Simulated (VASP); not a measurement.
# KNaCl2 (R-3m) in VASP: notebook

The runs below take KNaCl2 through single point, with PBEsol.

Everything below comes from runs of VASP 6.6.1. Logs are shortened: lines on timing, memory, paths and dates and some standing lists are left out, and cuts for length are marked.

## Step 1: The cell of the first run

The structure is trigonal, space group R-3m (No. 166). Conventional cell: a = 3.999 Å, b = 3.999 Å, c = 22.517 Å, α = 90.00°, β = 90.00°, γ = 120.00°. K (site symmetry -3m) has 6 Cl at 3.23 Å and 6 K at 4.00 Å within 4.2 Å. Na (site symmetry -3m) has 6 Cl at 2.75 Å within 3.6 Å. Within 3.6 Å of Cl (site symmetry 3m) lie 3 Na at 2.75 Å and 3 K at 3.23 Å.

## Step 2: Single point, PBEsol (c/a of the conventional cell at fixed volume 5.6306)

Contents of INCAR:

```
SYSTEM = KNaCl2
ALGO = Normal
EDIFF = 1E-7
ENCUT = 520
GGA = PS
ISIF = 2
ISMEAR = -1
LASPH = .TRUE.
LCHARG = .TRUE.
LELF = .TRUE.
LREAL = .FALSE.
LVHAR = .TRUE.
LWAVE = .FALSE.
NBANDS = 23
NELM = 80
PREC = Accurate
SIGMA = 0.35
```

Contents of KPOINTS:

```
k-points
0
G
  6 6 6
  0 0 0
```

Contents of POSCAR:

```
KNaCl2
1.0
    1.9995459102      1.1544383695      7.5057621347
   -1.9995459102      1.1544383695      7.5057621347
    0.0000000000     -2.3088767390      7.5057621347
K Na Cl
1 1 2
Direct
    0.5000000000      0.5000000000      0.5000000000
    0.0000000000      0.0000000000      0.0000000000
    0.7332249985      0.7332249985      0.7332249985
    0.2667750015      0.2667750015      0.2667750015
```

Potentials or basis: VASP PAW PBE potentials, release 64 (K_sv, Na_pv, Cl).

The run is started by

```sh
$ cat potpaw_PBE.64/K_sv/POTCAR potpaw_PBE.64/Na_pv/POTCAR potpaw_PBE.64/Cl/POTCAR > POTCAR
$ mpirun -np 1 vasp_std > vasp.out
```

OUTCAR:

```text
SYSTEM = KNaCl2
   EDIFF = 1E-7
   ENCUT = 520
   GGA = PS
   ISIF = 2
   ISMEAR = -1
   LASPH = .TRUE.
   LREAL = .FALSE.
   NELM = 80
   PREC = Accurate

 ion  position               nearest neighbor table
   1  0.500  0.500  0.500-   4 3.23   3 3.23   4 3.23   4 3.23   3 3.23   3 3.23
   2  0.000  0.000  0.000-
   3  0.733  0.733  0.733-   1 3.23   1 3.23   1 3.23
   4  0.267  0.267  0.267-   1 3.23   1 3.23   1 3.23

  LATTYP: Found a trigonal (rhomboedric) cell.
 ALAT       =     7.8528578886
 COS(alpha) =     0.8703306662

  Lattice vectors:

 A1 = (   1.9995459102,   1.1544383695,   7.5057621347)
 A2 = (  -1.9995459102,   1.1544383695,   7.5057621347)
 A3 = (   0.0000000000,  -2.3088767390,   7.5057621347)

Analysis of symmetry for initial positions (statically):
=====================================================================
 Subroutine PRICEL returns:
 Original cell was already a primitive cell.

 Routine SETGRP: Setting up the symmetry group for a
 trigonal (rhombohedral) supercell.

 Subroutine GETGRP returns: Found 12 space group operations
 (whereof 12 operations were pure point group operations)
 out of a pool of 12 trial point group operations.

The static configuration has the point symmetry D_3d.

Analysis of symmetry for dynamics (positions and initial velocities):
=====================================================================
 Subroutine PRICEL returns:
 Original cell was already a primitive cell.

 Routine SETGRP: Setting up the symmetry group for a
 trigonal (rhombohedral) supercell.

 Subroutine GETGRP returns: Found 12 space group operations
 (whereof 12 operations were pure point group operations)
 out of a pool of 12 trial point group operations.

The dynamic configuration has the point symmetry D_3d.

 Subroutine INISYM returns: Found 12 space group operations
 (whereof 12 operations are pure point group operations),
 and found     1 'primitive' translations

----------------------------------------------------------------------------------------

                                     Primitive cell

  volume of cell :     103.9557

  direct lattice vectors                    reciprocal lattice vectors
     1.999545910  1.154438370  7.505762135     0.250056774  0.144370346  0.044410325
    -1.999545910  1.154438370  7.505762135    -0.250056774  0.144370346  0.044410325
     0.000000000 -2.308876739  7.505762135     0.000000000 -0.288740692  0.044410325

  length of vectors
     7.852857889  7.852857889  7.852857889     0.292136037  0.292136037  0.292136037

  position of ions in fractional coordinates (direct lattice)
     0.500000000  0.500000000  0.500000000
     0.000000000  0.000000000  0.000000000
     0.733224998  0.733224998  0.733224998
     0.266775002  0.266775002  0.266775002

  ion indices of the primitive-cell ions
   primitive index   ion index
                 1           1
                 2           2
                 3           3
                 4           4

----------------------------------------------------------------------------------------

 KPOINTS: k-points

Automatic generation of k-mesh.
 Grid dimensions read from file:
 generate k-points for:    6    6    6

 Generating k-lattice:

  Cartesian coordinates                     Fractional coordinates (reciprocal lattice)
     0.041676129  0.024061724  0.007401721     0.166666667  0.000000000  0.000000000
    -0.041676129  0.024061724  0.007401721     0.000000000  0.166666667  0.000000000
     0.000000000 -0.048123449  0.007401721     0.000000000  0.000000000  0.166666667

  Length of vectors
     0.048689339  0.048689339  0.048689339

  Shift w.r.t. Gamma in fractional coordinates (k-lattice)
     0.000000000  0.000000000  0.000000000

 Subroutine IBZKPT returns following result:
 ===========================================

 Found     32 irreducible k-points:

 Following reciprocal coordinates:
            Coordinates               Weight
  0.000000  0.000000  0.000000      1.000000
  0.166667 -0.000000  0.000000      6.000000
  0.333333 -0.000000 -0.000000      6.000000
  0.500000 -0.000000  0.000000      3.000000
  0.166667  0.166667  0.000000      6.000000
  0.333333  0.166667  0.000000     12.000000
[... 16 lines left out ...]
  0.500000  0.500000  0.166667      6.000000
 -0.333333  0.500000  0.166667     12.000000
 [... further k-points ...]
   k-points           NKPTS =     32   k-points in BZ     NKDIM =     32   number of bands    NBANDS=     23
   number of dos      NEDOS =    301   number of ions     NIONS =      4
   total plane-waves  NPLWV = 216000
   dimension x,y,z NGX =    60 NGY =   60 NGZ =   60
   dimension x,y,z NGXF=   120 NGYF=  120 NGZF=  120
   ions per type =               1   1   2
   NGX,Y,Z   is equivalent  to a cutoff of  12.70, 12.70, 12.70 a.u.
   NGXF,Y,Z  is equivalent  to a cutoff of  25.40, 25.40, 25.40 a.u.
 SYSTEM =  KNaCl2
   PREC   = accura    normal or accurate (medium, high low for compatibility)
   ISTART =      0    job   : 0-new  1-cont  2-samecut
   ICHARG =      2    charge: 1-file 2-atom 10-const
   ISPIN  =      1    spin polarized calculation?
   LNONCOLLINEAR =      F non collinear calculations
   LSORBIT =      F    spin-orbit coupling
   LASPH  =      T    aspherical Exc in radial PAW
   ENCUT  =  520.0 eV  38.22 Ry    6.18 a.u.  14.60 14.60 14.60*2*pi/ulx,y,z
   NELM   =     80;   NELMIN=  2; NELMDL= -5     # of ELM steps
   EDIFF  = 0.1E-06   stopping-criterion for ELM
   LREAL  =      F    real-space projection
   EDIFFG = 0.1E-05   stopping-criterion for IOM
   NSW    =      0    number of steps for IOM
   IBRION =     -1    ionic relax: 0-MD 1-quasi-New 2-CG
   NFREE  =      0    steps in history (QN), initial steepest desc. (CG)
   ISIF   =      2    stress and relaxation
   ISYM   =      2    0-nonsym 1-usesym 2-fastsym
   POTIM  = 0.5000    time-step for ionic-motion
   TEBEG  =    0.0;   TEEND  =   0.0 temperature during run
   PSTRESS=    0.0 pullay stress
   NELECT =      30.0000    total number of electrons
   NUPDOWN=      -1.0000    fix difference up-down
   EMIN   =  10.00;   EMAX   =-10.00  energy-range for DOS
   EFERMI =   0.00;   METHOD = LEGACY
   ISMEAR =    -1;   SIGMA  =   0.35  broadening in eV -4-tet -1-fermi 0-gaus
   EFERMI_NEDOS =   21; number of points for ismear=-14 and -15
   IALGO  =     38    algorithm
   IMIX   =      4    mixing-type and parameters
     AMIX     =   0.40;   BMIX     =  1.00
     AMIX_MAG =   1.60;   BMIX_MAG =  1.00
  volume/ion in A,a.u.               =      25.99       175.38
  Fermi-wavevector in a.u.,A,eV,Ry     =   1.081847  2.044394 15.924163  1.170393
  Thomas-Fermi vector in A             =   2.217874
   LORBIT       =      0    0 simple, 1 ext, 2 COOP (PROOUT), +10 PAW based schemes
   GGA     = PS    functional components
   LHFCALC =     F    Hartree Fock is set to
   AEXX    =    0.0000 exact exchange contribution
   IVDW    =     0    specifies the selected vdW correction
   LEPSILON=     F    determine dielectric tensor
   LRPA    =     F    only Hartree local field effects (RPA)
 non-spin polarized calculation
  energy-cutoff  :      520.00
  volume of cell :      103.96
 maximum number of plane-waves:      2821
 NGX is ok and might be reduce to    60
   NGX = 29   NGY = 29   NGZ = 29

 number of electron      29.9999994 magnetization

 Free energy of the ion-electron system (eV)
  ---------------------------------------------------
  ext. energy  EPLUGINS =         0.00000000
  ---------------------------------------------------
  free energy    TOTEN  =       -13.75300207 eV

  energy without entropy =      -13.74816335  energy(sigma->0) =      -13.75058271

 E-fermi :   1.8719     XC(G=0):  -8.1296

 val. band max:       -0.9288833550   @ k =   0.0000   0.0000   0.0000
 cond. band min:       3.4366231742   @ k =   0.0000   0.0000   0.0000
 fundamental gap:      4.3655065293
 Fermi energy:         1.8719249312

 k-point     1 :       0.0000    0.0000    0.0000
  band No.  band energies     occupation
      1     -28.9623      2.00000
      2     -21.3720      2.00000
      3     -21.3484      2.00000
      4     -21.3484      2.00000
      5     -13.5412      2.00000
      6     -13.4944      2.00000
[... 15 lines left out ...]
     22       8.7964      0.00000
     23       9.8473      0.00000

 k-point     2 :       0.1667   -0.0000    0.0000
  band No.  band energies     occupation
      1     -28.9564      2.00000
      2     -21.3701      2.00000
      3     -21.3545      2.00000
      4     -21.3495      2.00000
      5     -13.5081      2.00000
      6     -13.4284      2.00000
[... 15 lines left out ...]
     22       8.8674      0.00000
     23       9.2116      0.00000

 k-point     3 :       0.3333   -0.0000   -0.0000
  band No.  band energies     occupation
      1     -28.9447      2.00000
      2     -21.3682      2.00000
      3     -21.3650      2.00000
      4     -21.3518      2.00000
      5     -13.4193      2.00000
      6     -13.3203      2.00000
[... 15 lines left out ...]
     22       8.8614      0.00000
     23       9.2029      0.00000

 k-point     4 :       0.5000   -0.0000    0.0000
  band No.  band energies     occupation
      1     -28.9389      2.00000
      2     -21.3734      2.00000
      3     -21.3639      2.00000
      4     -21.3530      2.00000
      5     -13.3932      2.00000
      6     -13.2440      2.00000
[... 15 lines left out ...]
     22       8.6859      0.00000
     23      10.1362      0.00000

 k-point     5 :       0.1667    0.1667    0.0000
  band No.  band energies     occupation
      1     -28.9564      2.00000
      2     -21.3701      2.00000
      3     -21.3546      2.00000
      4     -21.3495      2.00000
      5     -13.5361      2.00000
      6     -13.3967      2.00000
[... 434 lines left out ...]
 k-point    22 :      -0.1667    0.3333    0.1667
  band No.  band energies     occupation
      1     -28.9389      2.00000
      2     -21.3699      2.00000
      3     -21.3642      2.00000
      4     -21.3563      2.00000
      5     -13.3933      2.00000
      6     -13.2391      2.00000
[... 15 lines left out ...]
     22       9.2075      0.00000
     23       9.3786      0.00000

 k-point    23 :       0.5000    0.5000    0.1667
  band No.  band energies     occupation
      1     -28.9447      2.00000
      2     -21.3682      2.00000
      3     -21.3650      2.00000
      4     -21.3518      2.00000
      5     -13.4529      2.00000
      6     -13.2837      2.00000
[... 15 lines left out ...]
     22       9.1033      0.00000
     23       9.3223      0.00000

 k-point    24 :      -0.3333    0.5000    0.1667
  band No.  band energies     occupation
      1     -28.9389      2.00000
      2     -21.3699      2.00000
      3     -21.3642      2.00000
      4     -21.3563      2.00000
      5     -13.3734      2.00000
      6     -13.2658      2.00000
[... 15 lines left out ...]
     22       9.1098      0.00000
     23       9.5750      0.00000

 [... further k-points ...]

------------------------ aborting loop because EDIFF is reached ----------------------------------------

  FORCE on cell =-STRESS in cart. coord.  units (eV):
  Direction    XX          YY          ZZ          XY          YZ          ZX
  --------------------------------------------------------------------------------------
  -------------------------------------------------------------------------------------
  Total        0.7446193      0.7446193     -1.6847249     -0.0000000     -0.0000000      0.0000000
  in kB       11.4761627     11.4761627    -25.9651839     -0.0000000     -0.0000000      0.0000000
  external PRESSURE =      -1.0042862 kB  Pullay stress =       0.0000000 kB

 VOLUME and BASIS-vectors are now :
 -----------------------------------------------------------------------------
  energy-cutoff  :      520.00
  volume of cell :      103.96
      direct lattice vectors                 reciprocal lattice vectors
     1.999545910  1.154438370  7.505762135     0.250056774  0.144370346  0.044410325
    -1.999545910  1.154438370  7.505762135    -0.250056774  0.144370346  0.044410325
     0.000000000 -2.308876739  7.505762135     0.000000000 -0.288740692  0.044410325

 POSITION                                       TOTAL-FORCE (eV/Angst)
 -----------------------------------------------------------------------------------
      0.00000      0.00000     11.25864         0.000000      0.000000      0.000000
      0.00000      0.00000      0.00000         0.000000      0.000000     -0.000000
      0.00000      0.00000     16.51024         0.000000     -0.000000      0.675736
      0.00000      0.00000      6.00705         0.000000     -0.000000     -0.675736
 -----------------------------------------------------------------------------------
    total drift:                               -0.000000     -0.000000      0.000000

  FREE ENERGIE OF THE ION-ELECTRON SYSTEM (eV)
  ---------------------------------------------------
  free  energy   TOTEN  =       -13.7530020689 eV

  energy  without entropy=      -13.7481633457  energy(sigma->0) =      -13.75058271
```

It took 2.8 min on 1 thread of Intel Xeon Platinum 8375C at 2.90GHz (Ice Lake), shared host; peak memory 0.49 GiB.

What came out:

```
Free energy            : -13.7530 eV
Pressure               : -0.1 GPa
Largest force          : 0.676 eV/Å
Band gap on the k mesh : 4.37 eV, direct
```

Forces in eV/Å, atoms in the order of the input:
```
K    0.000  0.000  0.000
Na   0.000  0.000  0.000
Cl   0.000  0.000  0.676
Cl   0.000  0.000 -0.676
```

Stress tensor (GPa, compression positive):
```
 1.15  0.00  0.00
 0.00  1.15  0.00
 0.00  0.00 -2.60
```

Caveat: the PAW data sets were made with another functional, which shifts forces and pressure a little.

[end of part 1 of 2]
